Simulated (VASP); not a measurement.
# MgO (Periclase) in VASP: notebook

The runs below take MgO (Periclase) through single point, with PBE.

Program: VASP 6.6.1. These are calculated values, not measurements. Logs are shortened: lines on timing, memory, paths and dates and some standing lists are left out, and cuts for length are marked.

## Step 1: The cell of the first run

Symmetry: Fm-3m, No. 225, cubic system. Conventional cell: a = 4.196 Å, b = 4.196 Å, c = 4.196 Å, α = 90.00°, β = 90.00°, γ = 90.00°. Mg (site symmetry m-3m) has 6 O at 2.10 Å within 2.8 Å. Within 2.8 Å of O (site symmetry m-3m) lie 6 Mg at 2.10 Å.

## Step 2: Single point, PBE (strain hydro of -0.005)

Input file INCAR:

```
SYSTEM = MgO
PREC = Accurate ; ENCUT = 520
EDIFF = 1E-6 ; ISMEAR = 0
SIGMA = 0.01 ; LREAL = .FALSE.
LASPH = .TRUE. ; NELM = 80
ALGO = Normal ; ISIF = 2
LWAVE = .FALSE. ; LCHARG = .TRUE.
GGA = PE ; LELF = .TRUE.
LVHAR = .TRUE. ; NBANDS = 11
```

Input file KPOINTS:

```
Automatic mesh
0
G
  8 8 8
  0 0 0
```

Input file POSCAR:

```
MgO
1.0
    0.0000000000      2.0979575000      2.0979575000
    2.0979575000      0.0000000000      2.0979575000
    2.0979575000      2.0979575000      0.0000000000
Mg O
1 1
Direct
    0.0000000000      0.0000000000      0.0000000000
    0.5000000000      0.5000000000      0.5000000000
```

Potentials or basis: VASP PAW PBE potentials, release 64 (Mg, O).

Run with:

```console
cat potpaw_PBE.64/Mg/POTCAR potpaw_PBE.64/O/POTCAR > POTCAR
mpirun -np 1 vasp_std > vasp.out
```

OUTCAR:

```text
SYSTEM = MgO
   PREC = Accurate
   ENCUT = 520
   EDIFF = 1E-6
   ISMEAR = 0
   LREAL = .FALSE.
   LASPH = .TRUE.
   NELM = 80
   ISIF = 2
   GGA = PE

 ion  position               nearest neighbor table
   1  0.000  0.000  0.000-   2 2.10   2 2.10   2 2.10   2 2.10   2 2.10   2 2.10
   2  0.500  0.500  0.500-   1 2.10   1 2.10   1 2.10   1 2.10   1 2.10   1 2.10

  LATTYP: Found a face centered cubic cell.
 ALAT       =     4.1959150000

  Lattice vectors:

 A1 = (   0.0000000000,   2.0979575000,   2.0979575000)
 A2 = (   2.0979575000,   0.0000000000,   2.0979575000)
 A3 = (   2.0979575000,   2.0979575000,   0.0000000000)

Analysis of symmetry for initial positions (statically):
=====================================================================
 Subroutine PRICEL returns:
 Original cell was already a primitive cell.

 Routine SETGRP: Setting up the symmetry group for a
 face centered cubic supercell.

 Subroutine GETGRP returns: Found 48 space group operations
 (whereof 48 operations were pure point group operations)
 out of a pool of 48 trial point group operations.

The static configuration has the point symmetry O_h .

Analysis of symmetry for dynamics (positions and initial velocities):
=====================================================================
 Subroutine PRICEL returns:
 Original cell was already a primitive cell.

 Routine SETGRP: Setting up the symmetry group for a
 face centered cubic supercell.

 Subroutine GETGRP returns: Found 48 space group operations
 (whereof 48 operations were pure point group operations)
 out of a pool of 48 trial point group operations.

The dynamic configuration has the point symmetry O_h .

 Subroutine INISYM returns: Found 48 space group operations
 (whereof 48 operations are pure point group operations),
 and found     1 'primitive' translations

----------------------------------------------------------------------------------------

                                     Primitive cell

  volume of cell :      18.4680

  direct lattice vectors                    reciprocal lattice vectors
     0.000000000  2.097957500  2.097957500    -0.238327040  0.238327040  0.238327040
     2.097957500  0.000000000  2.097957500     0.238327040 -0.238327040  0.238327040
     2.097957500  2.097957500  0.000000000     0.238327040  0.238327040 -0.238327040

  length of vectors
     2.966959950  2.966959950  2.966959950     0.412794541  0.412794541  0.412794541

  position of ions in fractional coordinates (direct lattice)
     0.000000000  0.000000000  0.000000000
     0.500000000  0.500000000  0.500000000

  ion indices of the primitive-cell ions
   primitive index   ion index
                 1           1
                 2           2

----------------------------------------------------------------------------------------

 KPOINTS: Automatic mesh

Automatic generation of k-mesh.
 Grid dimensions read from file:
 generate k-points for:    8    8    8

 Generating k-lattice:

  Cartesian coordinates                     Fractional coordinates (reciprocal lattice)
    -0.029790880  0.029790880  0.029790880     0.125000000  0.000000000  0.000000000
     0.029790880 -0.029790880  0.029790880     0.000000000  0.125000000  0.000000000
     0.029790880  0.029790880 -0.029790880     0.000000000  0.000000000  0.125000000

  Length of vectors
     0.051599318  0.051599318  0.051599318

  Shift w.r.t. Gamma in fractional coordinates (k-lattice)
     0.000000000  0.000000000  0.000000000

 Subroutine IBZKPT returns following result:
 ===========================================

 Found     29 irreducible k-points:

 Following reciprocal coordinates:
            Coordinates               Weight
  0.000000  0.000000  0.000000      1.000000
  0.125000  0.000000  0.000000      8.000000
  0.250000  0.000000  0.000000      8.000000
  0.375000  0.000000  0.000000      8.000000
  0.500000  0.000000  0.000000      4.000000
  0.125000  0.125000  0.000000      6.000000
[... 16 lines left out ...]
  0.500000  0.250000  0.125000     48.000000
 -0.375000  0.250000  0.125000     24.000000
 [... further k-points ...]
   k-points           NKPTS =     29   k-points in BZ     NKDIM =     29   number of bands    NBANDS=     11
   number of dos      NEDOS =    301   number of ions     NIONS =      2
   total plane-waves  NPLWV =  13824
   dimension x,y,z NGX =    24 NGY =   24 NGZ =   24
   dimension x,y,z NGXF=    48 NGYF=   48 NGZF=   48
   ions per type =               1   1
   NGX,Y,Z   is equivalent  to a cutoff of  13.45, 13.45, 13.45 a.u.
   NGXF,Y,Z  is equivalent  to a cutoff of  26.90, 26.90, 26.90 a.u.
 SYSTEM =  MgO
   PREC   = accura    normal or accurate (medium, high low for compatibility)
   ISTART =      0    job   : 0-new  1-cont  2-samecut
   ICHARG =      2    charge: 1-file 2-atom 10-const
   ISPIN  =      1    spin polarized calculation?
   LNONCOLLINEAR =      F non collinear calculations
   LSORBIT =      F    spin-orbit coupling
   LASPH  =      T    aspherical Exc in radial PAW
   ENCUT  =  520.0 eV  38.22 Ry    6.18 a.u.   5.52  5.52  5.52*2*pi/ulx,y,z
   NELM   =     80;   NELMIN=  2; NELMDL= -5     # of ELM steps
   EDIFF  = 0.1E-05   stopping-criterion for ELM
   LREAL  =      F    real-space projection
   EDIFFG = 0.1E-04   stopping-criterion for IOM
   NSW    =      0    number of steps for IOM
   IBRION =     -1    ionic relax: 0-MD 1-quasi-New 2-CG
   NFREE  =      0    steps in history (QN), initial steepest desc. (CG)
   ISIF   =      2    stress and relaxation
   ISYM   =      2    0-nonsym 1-usesym 2-fastsym
   POTIM  = 0.5000    time-step for ionic-motion
   TEBEG  =    0.0;   TEEND  =   0.0 temperature during run
   PSTRESS=    0.0 pullay stress
   NELECT =       8.0000    total number of electrons
   NUPDOWN=      -1.0000    fix difference up-down
   EMIN   =  10.00;   EMAX   =-10.00  energy-range for DOS
   EFERMI =   0.00;   METHOD = LEGACY
   ISMEAR =     0;   SIGMA  =   0.01  broadening in eV -4-tet -1-fermi 0-gaus
   EFERMI_NEDOS =   21; number of points for ismear=-14 and -15
   IALGO  =     38    algorithm
   IMIX   =      4    mixing-type and parameters
     AMIX     =   0.40;   BMIX     =  1.00
     AMIX_MAG =   1.60;   BMIX_MAG =  1.00
  volume/ion in A,a.u.               =       9.23        62.31
  Fermi-wavevector in a.u.,A,eV,Ry     =   1.238696  2.340796 20.876348  1.534368
  Thomas-Fermi vector in A             =   2.373211
   LORBIT       =      0    0 simple, 1 ext, 2 COOP (PROOUT), +10 PAW based schemes
   GGA     = PE    functional components
   LHFCALC =     F    Hartree Fock is set to
   AEXX    =    0.0000 exact exchange contribution
   IVDW    =     0    specifies the selected vdW correction
   LEPSILON=     F    determine dielectric tensor
   LRPA    =     F    only Hartree local field effects (RPA)
 non-spin polarized calculation
 Gauss-broadening in eV      SIGMA  =   0.01
  energy-cutoff  :      520.00
  volume of cell :       18.47
 maximum number of plane-waves:       531
 NGX is ok and might be reduce to    24
   NGX = 11   NGY = 11   NGZ = 11

 number of electron       8.0000004 magnetization

 Free energy of the ion-electron system (eV)
  ---------------------------------------------------
  ext. energy  EPLUGINS =         0.00000000
  ---------------------------------------------------
  free energy    TOTEN  =       -11.89864150 eV

  energy without entropy =      -11.89864150  energy(sigma->0) =      -11.89864150

 E-fermi :   3.3558     XC(G=0): -11.1333

 val. band max:        3.2741648837   @ k =   0.0000   0.0000   0.0000
 cond. band min:       8.1134697577   @ k =   0.0000   0.0000   0.0000
 fundamental gap:      4.8393048740
 Fermi energy:         3.3557768861

 k-point     1 :       0.0000    0.0000    0.0000
  band No.  band energies     occupation
      1     -14.0489      2.00000
      2       3.2742      2.00000
      3       3.2742      2.00000
      4       3.2742      2.00000
      5       8.1135      0.00000
      6      19.1390      0.00000
      7      19.1390      0.00000
      8      19.1390      0.00000
      9      23.0862      0.00000
     10      24.8741      0.00000
     11      24.8741      0.00000

 k-point     2 :       0.1250    0.0000    0.0000
  band No.  band energies     occupation
      1     -13.8822      2.00000
      2       2.3158      2.00000
      3       3.1690      2.00000
      4       3.1690      2.00000
      5       9.0265      0.00000
      6      17.4564      0.00000
      7      19.5050      0.00000
      8      19.5050      0.00000
      9      23.9259      0.00000
     10      23.9259      0.00000
     11      25.2868      0.00000

 k-point     3 :       0.2500    0.0000    0.0000
  band No.  band energies     occupation
      1     -13.4489      2.00000
      2       0.5936      2.00000
      3       2.9267      2.00000
      4       2.9267      2.00000
      5      10.4684      0.00000
      6      15.9237      0.00000
      7      20.0227      0.00000
      8      20.0227      0.00000
      9      23.5353      0.00000
     10      23.5353      0.00000
     11      25.4577      0.00000

 k-point     4 :       0.3750    0.0000    0.0000
  band No.  band energies     occupation
      1     -12.9594      2.00000
      2      -0.8342      2.00000
      3       2.6989      2.00000
      4       2.6989      2.00000
      5      11.1601      0.00000
      6      15.7651      0.00000
      7      19.8684      0.00000
      8      19.8684      0.00000
      9      24.6587      0.00000
     10      24.8563      0.00000
     11      24.8563      0.00000

 k-point     5 :       0.5000    0.0000    0.0000
  band No.  band energies     occupation
      1     -12.7354      2.00000
      2      -1.3929      2.00000
      3       2.6082      2.00000
      4       2.6082      2.00000
      5      11.2443      0.00000
      6      16.0127      0.00000
      7      19.7039      0.00000
      8      19.7039      0.00000
      9      24.3405      0.00000
     10      25.9233      0.00000
     11      25.9233      0.00000
[... 211 lines left out ...]
 k-point    21 :       0.5000    0.5000    0.0000
  band No.  band energies     occupation
      1     -12.4724      2.00000
      2      -0.8570      2.00000
      3       1.9099      2.00000
      4       1.9099      2.00000
      5      12.4076      0.00000
      6      13.3699      0.00000
      7      16.4978      0.00000
      8      22.4255      0.00000
      9      22.4255      0.00000
     10      28.8072      0.00000
     11      30.2688      0.00000

 k-point    22 :       0.3750    0.2500    0.1250
  band No.  band energies     occupation
      1     -13.1387      2.00000
      2       0.2316      2.00000
      3       2.1071      2.00000
      4       2.6490      2.00000
      5      11.8837      0.00000
      6      14.8100      0.00000
      7      18.4851      0.00000
      8      20.9567      0.00000
      9      21.4948      0.00000
     10      25.8516      0.00000
     11      29.3001      0.00000

 k-point    23 :       0.5000    0.2500    0.1250
  band No.  band energies     occupation
      1     -12.7533      2.00000
      2      -0.4708      2.00000
      3       1.5244      2.00000
      4       2.3931      2.00000
      5      12.8677      0.00000
      6      15.0101      0.00000
      7      17.3234      0.00000
      8      20.5602      0.00000
      9      23.0869      0.00000
     10      25.8334      0.00000
     11      29.4888      0.00000

 k-point    24 :      -0.3750    0.2500    0.1250
  band No.  band energies     occupation
      1     -12.5815      2.00000
      2      -0.7705      2.00000
      3       1.3144      2.00000
      4       2.2724      2.00000
      5      13.0287      0.00000
      6      15.5855      0.00000
      7      16.8892      0.00000
      8      20.3146      0.00000
      9      23.9375      0.00000
     10      25.5091      0.00000
     11      29.6219      0.00000

 [... further k-points ...]

------------------------ aborting loop because EDIFF is reached ----------------------------------------

  FORCE on cell =-STRESS in cart. coord.  units (eV):
  Direction    XX          YY          ZZ          XY          YZ          ZX
  --------------------------------------------------------------------------------------
  -------------------------------------------------------------------------------------
  Total        0.6842838      0.6842838      0.6842838      0.0000000      0.0000000      0.0000000
  in kB       59.3644980     59.3644980     59.3644980      0.0000000      0.0000000      0.0000000
  external PRESSURE =      59.3644980 kB  Pullay stress =       0.0000000 kB

 VOLUME and BASIS-vectors are now :
 -----------------------------------------------------------------------------
  energy-cutoff  :      520.00
  volume of cell :       18.47
      direct lattice vectors                 reciprocal lattice vectors
     0.000000000  2.097957500  2.097957500    -0.238327040  0.238327040  0.238327040
     2.097957500  0.000000000  2.097957500     0.238327040 -0.238327040  0.238327040
     2.097957500  2.097957500  0.000000000     0.238327040  0.238327040 -0.238327040

 POSITION                                       TOTAL-FORCE (eV/Angst)
 -----------------------------------------------------------------------------------
      0.00000      0.00000      0.00000         0.000000      0.000000     -0.000000
      2.09796      2.09796      2.09796        -0.000000     -0.000000      0.000000
 -----------------------------------------------------------------------------------
    total drift:                               -0.000000     -0.000000      0.000000

  FREE ENERGIE OF THE ION-ELECTRON SYSTEM (eV)
  ---------------------------------------------------
  free  energy   TOTEN  =       -11.8986415019 eV

  energy  without entropy=      -11.8986415019  energy(sigma->0) =      -11.89864150
```

Wall time 8.6 s (1 thread of Intel Xeon Platinum 8259CL at 2.50GHz (Skylake/Cascade Lake), shared host); peak memory 0.14 GiB.

What came out:

| Property | Result |
| --- | --- |
| Free energy | -11.8986 eV |
| Pressure | 5.9 GPa |
| Band gap on the k mesh | 4.84 eV, direct |

Levels at points of the mesh, in eV from the valence-band top:
| k point | band 2 | band 3 | band 4 | band 5 | band 6 | band 7 |
| --- | --- | --- | --- | --- | --- | --- |
| (0.00, 0.00, 0.00) | 0.00 | 0.00 | 0.00 | 4.84 | 15.86 | 15.86 |
| (0.50, 0.00, 0.00) | -4.67 | -0.67 | -0.67 | 7.97 | 12.74 | 16.43 |
| (0.50, 0.50, 0.00) | -4.13 | -1.36 | -1.36 | 9.13 | 10.10 | 13.22 |

Caveat: the cell differs from its parent crystal (strain hydro of -0.005).

## Step 3: Single point, PBE (strain trig of -0.005)

Input file INCAR:

```
PREC = Accurate ; ENCUT = 520
EDIFF = 1E-6 ; ISMEAR = 0
SIGMA = 0.01 ; LREAL = F
LASPH = T ; NELM = 100
ALGO = Normal ; ISIF = 2
LWAVE = F ; LCHARG = F
GGA = PE ; NBANDS = 11
```

Input file KPOINTS:

```
regular mesh
0
Gamma
  8 8 8
```

Input file POSCAR:

```
MgO
1.0
   -0.0210850000      2.0979575000      2.0979575000
    2.0979575000     -0.0210850000      2.0979575000
    2.0979575000      2.0979575000     -0.0210850000
Mg O
1 1
Direct
    0.0000000000      0.0000000000      0.0000000000
    0.5000000000      0.5000000000      0.5000000000
```

Potentials or basis: VASP PAW PBE potentials, release 64 (Mg, O).

Run with:

```console
cat potpaw_PBE.64/Mg/POTCAR potpaw_PBE.64/O/POTCAR > POTCAR
mpirun -np 1 vasp_std > vasp.out
```

Wall time 17 s (1 thread of Intel Xeon Platinum 8259CL at 2.50GHz (Skylake/Cascade Lake), shared host); peak memory 0.14 GiB.

Results (log left out):

| Item | Value |
| --- | --- |
| Free energy | -11.9045 eV |
| Pressure | 3.4 GPa |
| Band gap on the k mesh | 4.62 eV, direct |

Stress tensor (GPa, compression positive):
```
3.38 1.44 1.44
1.44 3.38 1.44
1.44 1.44 3.38
```

Levels at points of the mesh, in eV from the valence-band top:
```tsv
k point	band 1	band 2	band 3	band 4	band 5	band 6	band 7	band 8	band 9
(0.00, 0.00, 0.00)	-17.32	-0.11	-0.11	0.00	4.62	15.56	15.56	16.01	19.61
(0.50, 0.00, 0.00)	-16.06	-4.69	-0.74	-0.66	7.83	12.44	16.18	16.38	20.81
(0.50, 0.50, 0.00)	-15.79	-4.14	-1.48	-1.36	9.02	9.88	12.98	18.74	18.95
(0.50, 0.50, 0.50)	-16.01	-4.62	-0.79	-0.79	7.70	12.66	15.99	15.99	20.63
```

Caveat: the cell differs from its parent crystal (strain trig of -0.005).
